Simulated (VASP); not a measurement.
# InSe: gap against volume and shear, part 2 of 2

Aim: follow the gap and pressure of InSe through compression, expansion and shear. All runs use r2SCAN. Left out of this account: 1 further run (self-consistent run: a reference on another mesh). The start is a computed cell from the Materials Project.

VASP 6.6.1; r2SCAN; plane waves and PAW (In_d, Se).

Still holding for the runs below: Spin-orbit coupling is off here; with elements this heavy it splits and shifts levels by tenths of an eV or more.

So far, least gap on mesh and path (eV): step 2 (bands, cell as listed) 0.943; step 3 (cell volume +4.0 %) 0.826; step 4 (cell volume +8.0 %) 0.723; step 5 (bands, sheared, principal strains -1.5, -0.2, +1.7 %) 1.09.

## (6) Bands, volume times 0.96

The cell is compressed evenly, with fractional positions held.

Input file INCAR:

```
SYSTEM = InSe
PREC = Accurate
ENCUT = 400
EDIFF = 1E-06
NELM = 100
ISMEAR = -1
SIGMA = 0.05
LREAL = .FALSE.
ALGO = Normal
METAGGA = R2SCAN
LASPH = .TRUE.
NBANDS = 59
LORBIT = 11
LWAVE = .FALSE.
LCHARG = .FALSE.
KPAR = 8
```

Input file POSCAR:

```
InSe
1.0
    3.9871094420      0.0000000000      0.0000000000
   -1.9935547210      3.4529380645      0.0000000000
    0.0000000000      0.0000000000     17.1928950199
In Se
4 4
Direct
    0.3333333300      0.6666666700      0.3303039600
    0.6666666700      0.3333333300      0.8303039600
    0.6666666700      0.3333333300      0.6696960400
    0.3333333300      0.6666666700      0.1696960400
    0.3333333300      0.6666666700      0.5973247600
    0.6666666700      0.3333333300      0.0973247600
    0.6666666700      0.3333333300      0.4026752400
    0.3333333300      0.6666666700      0.9026752400
```

Input file KPOINTS:

```
Automatic mesh
0
Gamma
7 7 2
0 0 0
```

Input file KPOINTS_OPT:

```
Line mode
12
Line-mode
Reciprocal
  0.00000000   0.00000000   0.00000000 GAMMA
  0.50000000   0.00000000   0.00000000 M

  0.50000000   0.00000000   0.00000000 M
  0.33333333   0.33333333   0.00000000 K

  0.33333333   0.33333333   0.00000000 K
  0.00000000   0.00000000   0.00000000 GAMMA

  0.00000000   0.00000000   0.00000000 GAMMA
  0.00000000   0.00000000   0.50000000 A

  0.00000000   0.00000000   0.50000000 A
  0.50000000   0.00000000   0.50000000 L

  0.50000000   0.00000000   0.50000000 L
  0.33333333   0.33333333   0.50000000 H

  0.33333333   0.33333333   0.50000000 H
  0.00000000   0.00000000   0.50000000 A

  0.50000000   0.00000000   0.50000000 L
  0.50000000   0.00000000   0.00000000 M

  0.33333333   0.33333333   0.00000000 K
  0.33333333   0.33333333   0.50000000 H
```

The projector-augmented-wave data sets are In_d and Se (PBE family, release 64).

The run is started by

```
$ mpirun -np 8 vasp_std
```

Wall time 6.1 min (8 MPI ranks of Intel Xeon Platinum 8488C (Sapphire Rapids), shared host); peak memory 3.8 GiB.

Numbers from this step:

- irreducible k-points: 16
- symmetry operations: 24
- free energy (TOTEN): -152.8856 eV
- Fermi energy: 4.196 eV
- pressure: 2.229 GPa
- least gap on mesh and path: 1.075 eV
- least direct gap on mesh and path: 1.075 eV

Electronic bands along the path, in eV, zero at the valence-band top; v1 is the highest filled band, c1 the lowest empty one:

```
          point     v4     v3     v2     v1    c1    c2    c3    c4
              Γ  -1.24  -1.15  -1.15   0.00  1.07  2.04  2.68  2.73
0.45 of the way  -1.77  -1.62  -0.90  -0.43  2.57  2.60  2.69  2.99
              M  -2.15  -2.14  -1.91  -1.43  1.67  1.82  2.20  2.45
0.55 of the way  -2.36  -2.01  -1.90  -1.46  2.27  2.29  2.56  3.07
              K  -2.12  -2.12  -1.74  -1.74  1.93  2.37  3.10  3.10
0.55 of the way  -2.03  -1.96  -0.86  -0.57  2.89  2.94  3.00  3.25
              Γ  -1.24  -1.15  -1.15   0.00  1.07  2.04  2.68  2.73
0.45 of the way  -1.16  -1.16  -1.14  -0.21  1.26  1.95  2.69  2.72
              A  -1.18  -1.18  -0.70  -0.70  1.65  1.65  2.71  2.71
0.55 of the way  -1.81  -1.81  -0.75  -0.75  2.38  2.38  2.68  2.68
              L  -2.20  -2.20  -1.67  -1.67  1.89  1.89  2.14  2.14
0.45 of the way  -2.16  -2.16  -1.64  -1.64  2.26  2.26  2.67  2.67
              H  -2.27  -2.27  -1.65  -1.65  2.12  2.12  2.99  2.99
0.55 of the way  -2.05  -2.05  -0.67  -0.67  2.87  2.87  3.18  3.18
              A  -1.18  -1.18  -0.70  -0.70  1.65  1.65  2.71  2.71
      jump to L  -2.20  -2.20  -1.67  -1.67  1.89  1.89  2.14  2.14
0.45 of the way  -2.21  -2.16  -1.82  -1.51  1.74  1.94  2.09  2.34
              M  -2.15  -2.14  -1.91  -1.43  1.67  1.82  2.20  2.45
      jump to K  -2.12  -2.12  -1.74  -1.74  1.93  2.37  3.10  3.10
0.55 of the way  -2.21  -2.21  -1.68  -1.68  1.99  2.27  3.03  3.03
              H  -2.27  -2.27  -1.65  -1.65  2.12  2.12  2.99  2.99
```

Of the projections kept (In, Se), the largest for each band there; the rest of the weight can lie on other orbitals:

```
point       v4       v3       v2       v1       c1       c2       c3       c4
    Γ  Se 0.84  Se 0.85  Se 0.85  Se 0.75  In 0.52  Se 0.58  In 0.67  In 0.70
    M  Se 0.82  Se 0.78  In 0.53  In 0.51  In 0.52  In 0.67  Se 0.51  In 0.60
    K  Se 0.85  Se 0.85  In 0.63  In 0.63  In 0.58  In 0.50  In 0.62  In 0.62
    Γ  Se 0.84  Se 0.85  Se 0.85  Se 0.75  In 0.52  Se 0.58  In 0.67  In 0.70
    A  Se 0.85  Se 0.85  Se 0.70  Se 0.70  Se 0.55  Se 0.55  In 0.68  In 0.68
    L  Se 0.77  Se 0.77  In 0.52  In 0.52  In 0.52  In 0.52  In 0.62  In 0.62
```

Force by atom:

```
atom  x (eV/Å)  y (eV/Å)  z (eV/Å)   size
 In1     0.000     0.000    -0.140  0.140
 In2     0.000     0.000    -0.140  0.140
 In3     0.000     0.000     0.140  0.140
 In4     0.000     0.000     0.140  0.140
 Se5     0.000     0.000    -0.335  0.335
 Se6     0.000     0.000    -0.335  0.335
 Se7     0.000     0.000     0.335  0.335
 Se8     0.000     0.000     0.335  0.335
```

The gap is 1.08 eV, direct at Γ. That is +0.13 eV from the cell as listed. The pressure is 2.23 GPa.

## (7) Bands, volume times 0.92

The cell is scaled evenly once more. A prediction first. A parabola through the 4 pressures of evenly scaled cells so far, P = 0.01 -49.8 t +108 t² GPa with t = ln(V/V₁) and V₁ the volume at scale 1, gives 4.92 GPa at t = -0.0834. A straight line through the gaps, 0.948 -2.99 t eV, gives 1.20 eV.

INCAR is that of step 6.

Changes to POSCAR since step 6:

```diff
@@ -2,5 +2,5 @@
 1.0
-    3.9871094420      0.0000000000      0.0000000000
-   -1.9935547210      3.4529380645      0.0000000000
-    0.0000000000      0.0000000000     17.1928950199
+    3.9309454899      0.0000000000      0.0000000000
+   -1.9654727449      3.4042986551      0.0000000000
+    0.0000000000      0.0000000000     16.9507093092
 In Se
```

KPOINTS is that of step 6.

KPOINTS_OPT is that of step 6.

The run is started by

```
$ mpirun -np 8 vasp_std
```

Run time: 6 min. Hardware: 8 MPI ranks; peak memory 3.8 GiB.

This step gave:

* SCF cycles: 15
* free energy (TOTEN): -152.6616 eV
* Fermi energy: 4.707 eV
* pressure: 5.013 GPa
* least gap on mesh and path: 1.224 eV
* least direct gap on mesh and path: 1.224 eV

The electronic bands at the labelled points (eV, zero at the valence-band top; v1 is the highest filled band, c1 the lowest empty one):

```
          point     v4     v3     v2     v1    c1    c2    c3    c4
              Γ  -1.28  -1.19  -1.19   0.00  1.22  2.17  2.76  2.85
0.45 of the way  -1.85  -1.69  -0.96  -0.45  2.60  2.74  2.86  3.00
              M  -2.26  -2.24  -2.02  -1.51  1.63  1.90  2.20  2.58
0.55 of the way  -2.49  -2.11  -2.00  -1.53  2.23  2.28  2.69  3.27
              K  -2.23  -2.23  -1.83  -1.83  1.84  2.33  3.30  3.30
0.45 of the way  -2.46  -2.07  -0.93  -0.89  2.80  3.05  3.10  3.34
              Γ  -1.28  -1.19  -1.19   0.00  1.22  2.17  2.76  2.85
0.45 of the way  -1.21  -1.20  -1.20  -0.21  1.41  2.09  2.77  2.83
              A  -1.22  -1.22  -0.74  -0.74  1.80  1.80  2.80  2.80
0.55 of the way  -1.89  -1.89  -0.78  -0.78  2.40  2.40  2.81  2.81
              L  -2.31  -2.31  -1.76  -1.76  1.87  1.87  2.24  2.24
0.45 of the way  -2.28  -2.28  -1.72  -1.72  2.24  2.24  2.81  2.81
              H  -2.40  -2.40  -1.73  -1.73  2.05  2.05  3.14  3.14
0.45 of the way  -2.46  -2.46  -0.89  -0.89  2.94  2.94  3.21  3.21
              A  -1.22  -1.22  -0.74  -0.74  1.80  1.80  2.80  2.80
      jump to L  -2.31  -2.31  -1.76  -1.76  1.87  1.87  2.24  2.24
0.55 of the way  -2.31  -2.26  -1.96  -1.57  1.68  1.99  2.11  2.50
              M  -2.26  -2.24  -2.02  -1.51  1.63  1.90  2.20  2.58
      jump to K  -2.23  -2.23  -1.83  -1.83  1.84  2.33  3.30  3.30
0.45 of the way  -2.30  -2.30  -1.78  -1.78  1.89  2.25  3.22  3.22
              H  -2.40  -2.40  -1.73  -1.73  2.05  2.05  3.14  3.14
```

Of the projections kept (In, Se), the largest for each band there; the rest of the weight can lie on other orbitals:

```
point       v4       v3       v2       v1       c1       c2       c3       c4
    Γ  Se 0.83  Se 0.85  Se 0.85  Se 0.74  In 0.52  Se 0.58  In 0.65  In 0.69
    M  Se 0.81  Se 0.77  In 0.55  In 0.53  In 0.51  In 0.67  Se 0.51  In 0.61
    K  Se 0.84  Se 0.84  In 0.65  In 0.65  In 0.59  In 0.51  In 0.63  In 0.63
    Γ  Se 0.83  Se 0.85  Se 0.85  Se 0.74  In 0.52  Se 0.58  In 0.65  In 0.69
    A  Se 0.84  Se 0.84  Se 0.69  Se 0.69  Se 0.55  Se 0.55  In 0.67  In 0.67
    L  Se 0.76  Se 0.76  In 0.54  In 0.54  In 0.52  In 0.52  In 0.63  In 0.63
```

Force by atom:

```
atom  x (eV/Å)  y (eV/Å)  z (eV/Å)   size
 In1     0.000     0.000    -0.300  0.300
 In2     0.000     0.000    -0.300  0.300
 In3     0.000     0.000     0.300  0.300
 In4     0.000     0.000     0.300  0.300
 Se5     0.000     0.000    -0.724  0.724
 Se6     0.000     0.000    -0.724  0.724
 Se7     0.000     0.000     0.724  0.724
 Se8     0.000     0.000     0.724  0.724
```

The gap is 1.22 eV, direct at Γ. That is +0.28 eV from the cell as listed. The pressure is 5.01 GPa. The parabola predicted 4.92 GPa, -0.10 GPa off. The line predicted a gap of 1.20 eV, -0.03 eV off.

## (8) Bands, atoms displaced by up to 0.03 Å

The atoms are moved off their sites at random, as a crude picture of disorder.

INCAR is that of step 7.

Input file POSCAR:

```
InSe
1.0
    4.0417341675      0.0000000000      0.0000000000
   -2.0208670837      3.5002444644      0.0000000000
    0.0000000000      0.0000000000     17.4284434000
In Se
4 4
Direct
    0.3364990000      0.6668090000      0.3313280000
    0.6704850000      0.3328920000      0.8303250000
    0.6638060000      0.3326310000      0.6702230000
    0.3350290000      0.6682450000      0.1702730000
    0.3280720000      0.6668480000      0.5981850000
    0.6703700000      0.3367670000      0.0968020000
    0.6676230000      0.3296380000      0.4026590000
    0.3328460000      0.6690630000      0.9021480000
```

KPOINTS is that of step 7.

KPOINTS_OPT is that of step 7.

The run is started by

```
$ mpirun -np 8 vasp_std
```

It took 8.9 min on 8 MPI ranks; peak memory 6.1 GiB.

Numbers from this step:

| Property | Result |
| --- | --- |
| SCF cycles | 14 |
| irreducible k-points | 50 |
| symmetry operations | 1 |
| free energy (TOTEN) | -152.9492 eV |
| Fermi energy | 3.733 eV |
| pressure | 0.08309 GPa |
| least gap on mesh and path | 0.9390 eV |
| least direct gap on mesh and path | 0.9390 eV |

Electronic bands along the path, in eV, zero at the valence-band top; v1 is the highest filled band, c1 the lowest empty one:

```
          point     v4     v3     v2     v1    c1    c2    c3    c4
              Γ  -1.19  -1.11  -1.09   0.00  0.94  1.89  2.60  2.62
0.45 of the way  -1.67  -1.54  -0.84  -0.41  2.40  2.53  2.61  2.97
              M  -2.06  -2.04  -1.81  -1.36  1.71  1.74  2.20  2.33
0.45 of the way  -2.26  -1.93  -1.81  -1.38  2.21  2.28  2.36  2.80
              K  -2.02  -2.00  -1.68  -1.66  2.01  2.40  2.89  2.95
0.45 of the way  -2.23  -1.89  -0.83  -0.81  2.68  2.80  2.93  3.05
              Γ  -1.19  -1.11  -1.09   0.00  0.94  1.89  2.60  2.62
0.45 of the way  -1.12  -1.10  -1.07  -0.21  1.12  1.81  2.60  2.63
              A  -1.12  -1.10  -0.68  -0.66  1.51  1.51  2.60  2.63
0.45 of the way  -1.62  -1.56  -0.59  -0.58  2.39  2.43  2.81  2.84
              L  -2.13  -2.07  -1.60  -1.58  1.89  1.92  2.04  2.08
0.45 of the way  -2.08  -2.05  -1.57  -1.55  2.26  2.27  2.52  2.57
              H  -2.16  -2.15  -1.59  -1.58  2.18  2.19  2.81  2.87
0.45 of the way  -2.23  -2.21  -0.81  -0.80  2.77  2.80  2.95  2.96
              A  -1.12  -1.10  -0.68  -0.66  1.51  1.51  2.60  2.63
      jump to L  -2.13  -2.07  -1.60  -1.58  1.89  1.92  2.04  2.08
0.45 of the way  -2.11  -2.05  -1.73  -1.44  1.76  1.86  2.09  2.24
              M  -2.06  -2.04  -1.81  -1.36  1.71  1.74  2.20  2.33
      jump to K  -2.02  -2.00  -1.68  -1.66  2.01  2.40  2.89  2.95
0.55 of the way  -2.10  -2.09  -1.62  -1.61  2.06  2.32  2.84  2.90
              H  -2.16  -2.15  -1.59  -1.58  2.18  2.19  2.81  2.87
```

Of the projections kept (In, Se), the largest for each band there; the rest of the weight can lie on other orbitals:

```
point       v4       v3       v2       v1       c1       c2       c3       c4
    Γ  Se 0.86  Se 0.86  Se 0.86  Se 0.76  In 0.52  Se 0.58  In 0.69  In 0.71
    M  Se 0.81  Se 0.79  In 0.51  Se 0.51  In 0.52  In 0.66  Se 0.51  In 0.60
    K  Se 0.85  Se 0.85  In 0.62  In 0.61  In 0.58  In 0.50  In 0.61  In 0.61
    Γ  Se 0.86  Se 0.86  Se 0.86  Se 0.76  In 0.52  Se 0.58  In 0.69  In 0.71
    A  Se 0.86  Se 0.86  Se 0.71  Se 0.71  Se 0.56  Se 0.55  In 0.70  In 0.69
    L  Se 0.79  Se 0.78  In 0.51  In 0.50  In 0.56  In 0.54  In 0.60  In 0.60
```

Force by atom:

```
atom  x (eV/Å)  y (eV/Å)  z (eV/Å)   size
 In1    -0.006    -0.068    -0.159  0.173
 In2    -0.121     0.048    -0.017  0.132
 In3    -0.058     0.017    -0.001  0.061
 In4     0.022     0.026    -0.084  0.091
 Se5     0.069    -0.015    -0.051  0.087
 Se6    -0.020    -0.035     0.122  0.129
 Se7     0.002     0.077     0.121  0.144
 Se8     0.112    -0.051     0.068  0.141
```

The gap is 0.94 eV, direct at Γ. That is -0.00 eV from the cell as listed. The pressure is 0.08 GPa, and the symmetry operations fall from 24 to 1.

## (9) The runs together

| cell | mesh | pressure (GPa) | gap (eV) | direct gap (eV) |
| --- | --- | --- | --- | --- |
| cell as listed | 7×7×2 | 0.01 | 0.943 | 0.943 |
| volume times 1.04 | 7×7×2 | -1.77 | 0.826 | 0.826 |
| volume times 1.08 | 7×7×2 | -3.18 | 0.723 | 0.723 |
| sheared, principal strains -1.5, -0.2, +1.7 % | 7×7×2 | 0.10 | 1.089 | 1.089 |
| volume times 0.96 | 7×7×2 | 2.23 | 1.075 | 1.075 |
| volume times 0.92 | 7×7×2 | 5.01 | 1.224 | 1.224 |
| atoms displaced by up to 0.03 Å | 7×7×2 | 0.08 | 0.939 | 0.939 |

## (10) Outcome

| Item | Value |
| --- | --- |
| gap, cell as listed | 0.943 eV |
| gap, volume times 1.04 | 0.826 eV |
| gap, volume times 1.08 | 0.723 eV |
| gap, sheared, principal strains -1.5, -0.2, +1.7 % | 1.089 eV |
| gap, volume times 0.96 | 1.075 eV |
| gap, volume times 0.92 | 1.224 eV |
| gap, atoms displaced by up to 0.03 Å | 0.939 eV |
| bulk modulus at the listed volume, shape and positions held | 50.3 GPa |
| volume deformation potential of the gap | -3.11 eV |

**Reading.** At the listed volume the gap of InSe changes by -3.11 eV per unit of ln V, its volume deformation potential under even scaling. A real pressure also changes the shape of this cell, so no pressure coefficient follows. The slope of pressure against ln V at the listed volume gives a bulk modulus of 50.3 GPa at fixed shape and positions, an upper bound since the atoms bear forces. With sheared, principal strains -1.5, -0.2, +1.7 %, the least gap on mesh and path moves by +0.15 eV. With atoms displaced by up to 0.03 Å, the least gap on mesh and path moves by -0.00 eV. The atoms were not relaxed in the changed cells. Spin-orbit coupling is left out, and with elements this heavy it would split and shift bands near the edges, and it can change the kind of a small gap.

[Lines on the potential files, build, host, timing and source positions are cut from VASP's logs without a mark.]

[Logs are printed without paths, hosts, clocks, repeated set-up lines and the standing remarks that a program may print on its own settings, such as how far it seeks lower states.]

[Hosts, paths, dates, database ids (printed as entryN), source tags and the programs' standing remarks are cut or masked in the printed files.]

[A measured line is paired with the nearest computed mode of its activity, which favours agreement.]

[In band tables of VASP the shares of atoms and orbitals are scaled to a sum of 1 inside the atoms' spheres.]
